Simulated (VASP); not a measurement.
Wanted: the native input for a VASP 6.6.1 run.

| Quantity | Value |
| --- | --- |
| Task | single point |
| Functional | PBE |
| Potentials or basis | VASP PAW PBE potentials, release 64 (Sm, Pd) |
| Cutoff | 520 eV |
| k mesh | 10 × 10 × 10 |
| Occupations | fermi-dirac, width 0.05 eV |
| Spin | collinear spin, ferromagnetic start |
| Starting moments | [5.0, 0.0, 0.0] μB |
| Further INCAR settings | ALGO = Normal; EDIFF = 1e-07; NBANDS = 29 |

The structure of SmPd2 lies in POSCAR:

```
SmPd2
1.0
   -1.9737260000      1.9737260000      4.3690780000
    1.9737260000     -1.9737260000      4.3690780000
    1.9737260000      1.9737260000     -4.3690780000
Sm Pd
1 2
Direct
    0.0000000000      0.0000000000      0.0000000000
    0.2500000000      0.7500000000      0.5000000000
    0.7500000000      0.2500000000      0.5000000000
```

The cell comes from a database or a generator and needn't be the stable form of this composition.

One way to write it, as run:

INCAR

```
PREC = Accurate
ENCUT = 520
EDIFF = 1E-7
ISMEAR = -1
SIGMA = 0.05
LREAL = False
LASPH = True
NELM = 150
ALGO = Normal
ISIF = 2
LWAVE = False
LCHARG = False
ISPIN = 2
MAGMOM = 5 0 0
LORBIT = 11
LMAXMIX = 6
GGA = PE
NBANDS = 29
```

KPOINTS

```
Automatic mesh
0
Gamma
  10 10 10
```

Potentials or basis: VASP PAW PBE potentials, release 64 (Sm, Pd).

Command:

```console
$ cat potpaw_PBE.64/Sm/POTCAR potpaw_PBE.64/Pd/POTCAR > POTCAR
$ mpirun -np 1 vasp_std > vasp.out
```

It gave:

- Pressure: 1.6 GPa
- Band gap on the k mesh: none (metal or under the smearing width)
- Net moment: 5.58 μB per cell
- Site moments: Sm +5.36; Pd -0.06 μB
- Valence electrons inside the program's atomic spheres: Sm 13.63; Pd 9.44

Caveat: the magnetic or orbital state may not be the lowest; spin-orbit coupling is left out, which moves the levels of the heavy elements; without U or exact exchange the f levels are misplaced, which can close gaps and shift moments and volumes.

It took 27 min on 1 thread of Intel(R) Xeon(R) Platinum 8488C (Sapphire Rapids), with other jobs on the host, peak memory 0.56 GiB.
